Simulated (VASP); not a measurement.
# LuRu3C (Pm-3m) in VASP: further runs, part 3 of 3

VASP 6.6.1. Earlier steps stand in the parts before.

## 5. Single point, PBEsol

Contents of INCAR:

```
ALGO = Normal
EDIFF = 1E-6
ENCUT = 520
GGA = PS
ISIF = 2
ISMEAR = -1
LASPH = True
LCHARG = False
LREAL = False
LWAVE = False
NBANDS = 44
NELM = 60
PREC = Accurate
SIGMA = 0.1
```

Contents of KPOINTS:

```
k-points
0
Gamma
  5 5 5
```

Contents of POSCAR:

```
LuRu3C
1.0
    4.1024540000      0.0000000000      0.0000000000
    0.0000000000      4.1024540000      0.0000000000
    0.0000000000      0.0000000000      4.1024540000
Lu Ru C
1 3 1
Direct
    0.5000000000      0.5000000000      0.5000000000
    0.5000000000      0.0000000000      0.0000000000
    0.0000000000      0.5000000000      0.0000000000
    0.0000000000      0.0000000000      0.5000000000
    0.0000000000      0.0000000000      0.0000000000
```

Potentials or basis: VASP PAW PBE potentials, release 64 (Lu, Ru_pv, C).

Command:

```sh
$ cat potpaw_PBE.64/Lu/POTCAR potpaw_PBE.64/Ru_pv/POTCAR potpaw_PBE.64/C/POTCAR > POTCAR
$ mpirun -np 1 vasp_std > vasp.out
```

OUTCAR:

```text
EDIFF = 1E-6
   ENCUT = 520
   GGA = PS
   ISIF = 2
   ISMEAR = -1
   LASPH = True
   LREAL = False
   NELM = 60
   PREC = Accurate

 ion  position               nearest neighbor table
   1  0.500  0.500  0.500-   2 2.90   3 2.90   4 2.90   2 2.90   3 2.90   2 2.90   4 2.90   2 2.90
                             3 2.90   4 2.90   3 2.90   4 2.90
   2  0.500  0.000  0.000-   5 2.05   5 2.05   4 2.90   1 2.90   1 2.90   4 2.90   1 2.90   3 2.90
                             1 2.90   3 2.90   4 2.90   3 2.90   4 2.90   3 2.90
   3  0.000  0.500  0.000-   5 2.05   5 2.05   4 2.90   1 2.90   1 2.90   4 2.90   2 2.90   4 2.90
                             2 2.90   4 2.90   1 2.90   2 2.90   1 2.90   2 2.90
   4  0.000  0.000  0.500-   5 2.05   5 2.05   3 2.90   1 2.90   2 2.90   3 2.90   2 2.90   1 2.90
                             3 2.90   3 2.90   1 2.90   2 2.90   2 2.90   1 2.90
   5  0.000  0.000  0.000-   2 2.05   3 2.05   4 2.05   4 2.05   3 2.05   2 2.05

  LATTYP: Found a simple cubic cell.
 ALAT       =     4.1024540000

  Lattice vectors:

 A1 = (   4.1024540000,   0.0000000000,   0.0000000000)
 A2 = (   0.0000000000,   4.1024540000,   0.0000000000)
 A3 = (   0.0000000000,   0.0000000000,   4.1024540000)

Analysis of symmetry for initial positions (statically):
=====================================================================
 Subroutine PRICEL returns:
 Original cell was already a primitive cell.

 Routine SETGRP: Setting up the symmetry group for a
 simple cubic supercell.

 Subroutine GETGRP returns: Found 48 space group operations
 (whereof 48 operations were pure point group operations)
 out of a pool of 48 trial point group operations.

The static configuration has the point symmetry O_h .

Analysis of symmetry for dynamics (positions and initial velocities):
=====================================================================
 Subroutine PRICEL returns:
 Original cell was already a primitive cell.

 Routine SETGRP: Setting up the symmetry group for a
 simple cubic supercell.

 Subroutine GETGRP returns: Found 48 space group operations
 (whereof 48 operations were pure point group operations)
 out of a pool of 48 trial point group operations.

The dynamic configuration has the point symmetry O_h .

 Subroutine INISYM returns: Found 48 space group operations
 (whereof 48 operations are pure point group operations),
 and found     1 'primitive' translations

----------------------------------------------------------------------------------------

                                     Primitive cell

  volume of cell :      69.0448

  direct lattice vectors                    reciprocal lattice vectors
     4.102454000  0.000000000  0.000000000     0.243756542  0.000000000  0.000000000
     0.000000000  4.102454000  0.000000000     0.000000000  0.243756542  0.000000000
     0.000000000  0.000000000  4.102454000     0.000000000  0.000000000  0.243756542

  length of vectors
     4.102454000  4.102454000  4.102454000     0.243756542  0.243756542  0.243756542

  position of ions in fractional coordinates (direct lattice)
     0.500000000  0.500000000  0.500000000
     0.500000000  0.000000000  0.000000000
     0.000000000  0.500000000  0.000000000
     0.000000000  0.000000000  0.500000000
[... 37 lines left out ...]
            Coordinates               Weight
  0.000000  0.000000  0.000000      1.000000
  0.200000  0.000000  0.000000      6.000000
  0.400000  0.000000  0.000000      6.000000
  0.200000  0.200000  0.000000     12.000000
  0.400000  0.200000  0.000000     24.000000
  0.400000  0.400000  0.000000     12.000000
  0.200000  0.200000  0.200000      8.000000
  0.400000  0.200000  0.200000     24.000000
  0.400000  0.400000  0.200000     24.000000
  0.400000  0.400000  0.400000      8.000000
   k-points           NKPTS =     10   k-points in BZ     NKDIM =     10   number of bands    NBANDS=     44
   number of dos      NEDOS =    301   number of ions     NIONS =      5
   total plane-waves  NPLWV =  32768
   dimension x,y,z NGX =    32 NGY =   32 NGZ =   32
   dimension x,y,z NGXF=    64 NGYF=   64 NGZF=   64
   ions per type =               1   3   1
   NGX,Y,Z   is equivalent  to a cutoff of  12.97, 12.97, 12.97 a.u.
   NGXF,Y,Z  is equivalent  to a cutoff of  25.94, 25.94, 25.94 a.u.
 SYSTEM =  unknown system
   PREC   = accura    normal or accurate (medium, high low for compatibility)
   ISTART =      0    job   : 0-new  1-cont  2-samecut
   ICHARG =      2    charge: 1-file 2-atom 10-const
   ISPIN  =      1    spin polarized calculation?
   LNONCOLLINEAR =      F non collinear calculations
   LSORBIT =      F    spin-orbit coupling
   LASPH  =      T    aspherical Exc in radial PAW
   ENCUT  =  520.0 eV  38.22 Ry    6.18 a.u.   7.63  7.63  7.63*2*pi/ulx,y,z
   NELM   =     60;   NELMIN=  2; NELMDL= -5     # of ELM steps
   EDIFF  = 0.1E-05   stopping-criterion for ELM
   LREAL  =      F    real-space projection
   EDIFFG = 0.1E-04   stopping-criterion for IOM
   NSW    =      0    number of steps for IOM
   IBRION =     -1    ionic relax: 0-MD 1-quasi-New 2-CG
   NFREE  =      0    steps in history (QN), initial steepest desc. (CG)
   ISIF   =      2    stress and relaxation
   ISYM   =      2    0-nonsym 1-usesym 2-fastsym
   POTIM  = 0.5000    time-step for ionic-motion
   TEBEG  =    0.0;   TEEND  =   0.0 temperature during run
   PSTRESS=    0.0 pullay stress
   NELECT =      71.0000    total number of electrons
   NUPDOWN=      -1.0000    fix difference up-down
   EMIN   =  10.00;   EMAX   =-10.00  energy-range for DOS
   EFERMI =   0.00;   METHOD = LEGACY
   ISMEAR =    -1;   SIGMA  =   0.10  broadening in eV -4-tet -1-fermi 0-gaus
   EFERMI_NEDOS =   21; number of points for ismear=-14 and -15
   IALGO  =     38    algorithm
   IMIX   =      4    mixing-type and parameters
     AMIX     =   0.40;   BMIX     =  1.00
     AMIX_MAG =   1.60;   BMIX_MAG =  1.00
  volume/ion in A,a.u.               =      13.81        93.19
  Fermi-wavevector in a.u.,A,eV,Ry     =   1.652408  3.122598 37.150047  2.730451
  Thomas-Fermi vector in A             =   2.741022
   LORBIT       =      0    0 simple, 1 ext, 2 COOP (PROOUT), +10 PAW based schemes
   GGA     = PS    functional components
   LHFCALC =     F    Hartree Fock is set to
   AEXX    =    0.0000 exact exchange contribution
   IVDW    =     0    specifies the selected vdW correction
   LEPSILON=     F    determine dielectric tensor
   LRPA    =     F    only Hartree local field effects (RPA)
 non-spin polarized calculation
  energy-cutoff  :      520.00
  volume of cell :       69.04
 maximum number of plane-waves:      1876
 NGX is ok and might be reduce to    32
   NGX = 15   NGY = 15   NGZ = 15

 number of electron      71.0000041 magnetization

 Free energy of the ion-electron system (eV)
  ---------------------------------------------------
  ext. energy  EPLUGINS =         0.00000000
  ---------------------------------------------------
  free energy    TOTEN  =       -46.38185553 eV

  energy without entropy =      -46.25145286  energy(sigma->0) =      -46.31665419

 E-fermi :   8.6780     XC(G=0): -13.5054

 val. band max:        8.5917369706   @ k =   0.2000   0.2000   0.2000
 cond. band min:       8.6787975979   @ k =   0.4000   0.4000   0.0000
 fundamental gap:      0.0870606273
 Fermi energy:         8.6780035339

 k-point     1 :       0.0000    0.0000    0.0000
  band No.  band energies     occupation
      1     -45.9310      2.00000
      2     -34.0262      2.00000
      3     -34.0262      2.00000
      4     -34.0262      2.00000
      5     -33.4153      2.00000
      6     -33.4153      2.00000
[... 459 lines left out ...]
     43      15.6125      0.00000
     44      15.6125      0.00000

------------------------ aborting loop because EDIFF is reached ----------------------------------------

  FORCE on cell =-STRESS in cart. coord.  units (eV):
  Direction    XX          YY          ZZ          XY          YZ          ZX
  --------------------------------------------------------------------------------------
  -------------------------------------------------------------------------------------
  Total       -1.4331621     -1.4331621     -1.4331621      0.0000000      0.0000000     -0.0000000
  in kB      -33.2563612    -33.2563612    -33.2563612      0.0000000      0.0000000     -0.0000000
  external PRESSURE =     -33.2563612 kB  Pullay stress =       0.0000000 kB

 VOLUME and BASIS-vectors are now :
 -----------------------------------------------------------------------------
  energy-cutoff  :      520.00
  volume of cell :       69.04
      direct lattice vectors                 reciprocal lattice vectors
     4.102454000  0.000000000  0.000000000     0.243756542  0.000000000  0.000000000
     0.000000000  4.102454000  0.000000000     0.000000000  0.243756542  0.000000000
     0.000000000  0.000000000  4.102454000     0.000000000  0.000000000  0.243756542

 POSITION                                       TOTAL-FORCE (eV/Angst)
 -----------------------------------------------------------------------------------
      2.05123      2.05123      2.05123         0.000000      0.000000      0.000000
      2.05123      0.00000      0.00000         0.000000      0.000000      0.000000
      0.00000      2.05123      0.00000         0.000000      0.000000      0.000000
      0.00000      0.00000      2.05123         0.000000      0.000000      0.000000
      0.00000      0.00000      0.00000         0.000000      0.000000      0.000000
 -----------------------------------------------------------------------------------
    total drift:                                0.000000      0.000000     -0.000000

  FREE ENERGIE OF THE ION-ELECTRON SYSTEM (eV)
  ---------------------------------------------------
  free  energy   TOTEN  =       -46.3818555292 eV

  energy  without entropy=      -46.2514528577  energy(sigma->0) =      -46.31665419
```

OSZICAR:

```text
N       E                     dE             d eps       ncg     rms          rms(c)
DAV:   1     0.683065940414E+03    0.68307E+03   -0.36454E+04  1380   0.455E+03
DAV:   2     0.230220666898E+02   -0.66004E+03   -0.63653E+03  1080   0.840E+02
DAV:   3    -0.445858327191E+02   -0.67608E+02   -0.64457E+02  1052   0.159E+02
DAV:   4    -0.505017770934E+02   -0.59159E+01   -0.58354E+01  1356   0.399E+01
DAV:   5    -0.506894565436E+02   -0.18768E+00   -0.18736E+00  1232   0.588E+00    0.316E+01
DAV:   6    -0.469200180299E+02    0.37694E+01   -0.27922E+01  1124   0.417E+01    0.674E+00
DAV:   7    -0.464007937458E+02    0.51922E+00   -0.32235E+00  1268   0.496E+01    0.585E+00
DAV:   8    -0.463928024038E+02    0.79913E-02   -0.61918E-01  1164   0.434E+00    0.192E+00
DAV:   9    -0.463812324190E+02    0.11570E-01   -0.61043E-02  1260   0.264E+00    0.314E-01
DAV:  10    -0.463817942110E+02   -0.56179E-03   -0.55478E-03  1252   0.443E-01    0.132E-01
DAV:  11    -0.463818671706E+02   -0.72960E-04   -0.54381E-04  1240   0.146E-01    0.424E-02
DAV:  12    -0.463818593228E+02    0.78477E-05   -0.51535E-05  1336   0.803E-02    0.196E-02
DAV:  13    -0.463818557230E+02    0.35998E-05   -0.13111E-05  1172   0.340E-02    0.639E-03
DAV:  14    -0.463818555292E+02    0.19379E-06   -0.11320E-06   656   0.119E-02
   1 F= -.46381856E+02 E0= -.46316654E+02  d E =-.130403E+00
```

It took 29 s on 1 thread of Intel Xeon Platinum 8259CL at 2.50GHz (Skylake/Cascade Lake), shared host; peak memory 0.19 GiB.

Results:

- Free energy: -46.3819 eV
- Pressure: -3.3 GPa
- Band gap on the k mesh: zero (an odd number of electrons rules out a gap without spin polarisation)

Caveat: the cell stands under tension; the PAW data sets were made with another functional, which shifts forces and pressure a little; spin-orbit coupling is left out, which moves the levels of the heavy elements.

## 6. The runs side by side

```csv
smearing,gap on the mesh (eV),pressure (GPa)
fermi-dirac 0.5 eV,none,1.3
fermi-dirac 0.3 eV,none,-1.8
fermi-dirac 0.2 eV,none,-2.8
fermi-dirac 0.1 eV,none,-3.3
```

Alike in all rows: task single point; level PBEsol; potentials or basis VASP PAW PBE potentials, release 64 (Lu, Ru_pv, C); no spin polarisation; cell as given; k mesh 5 × 5 × 5; cutoff (eV) 520.

Caveats: the PAW data sets were made with another functional, which shifts forces and pressure a little; spin-orbit coupling is left out, which moves the levels of the heavy elements; so wide a smearing shifts energies and pressures (at least some runs); the cell stands under tension (at least some runs).

Total energies depend on the potentials used, so only differences within one code and one set of settings carry meaning.
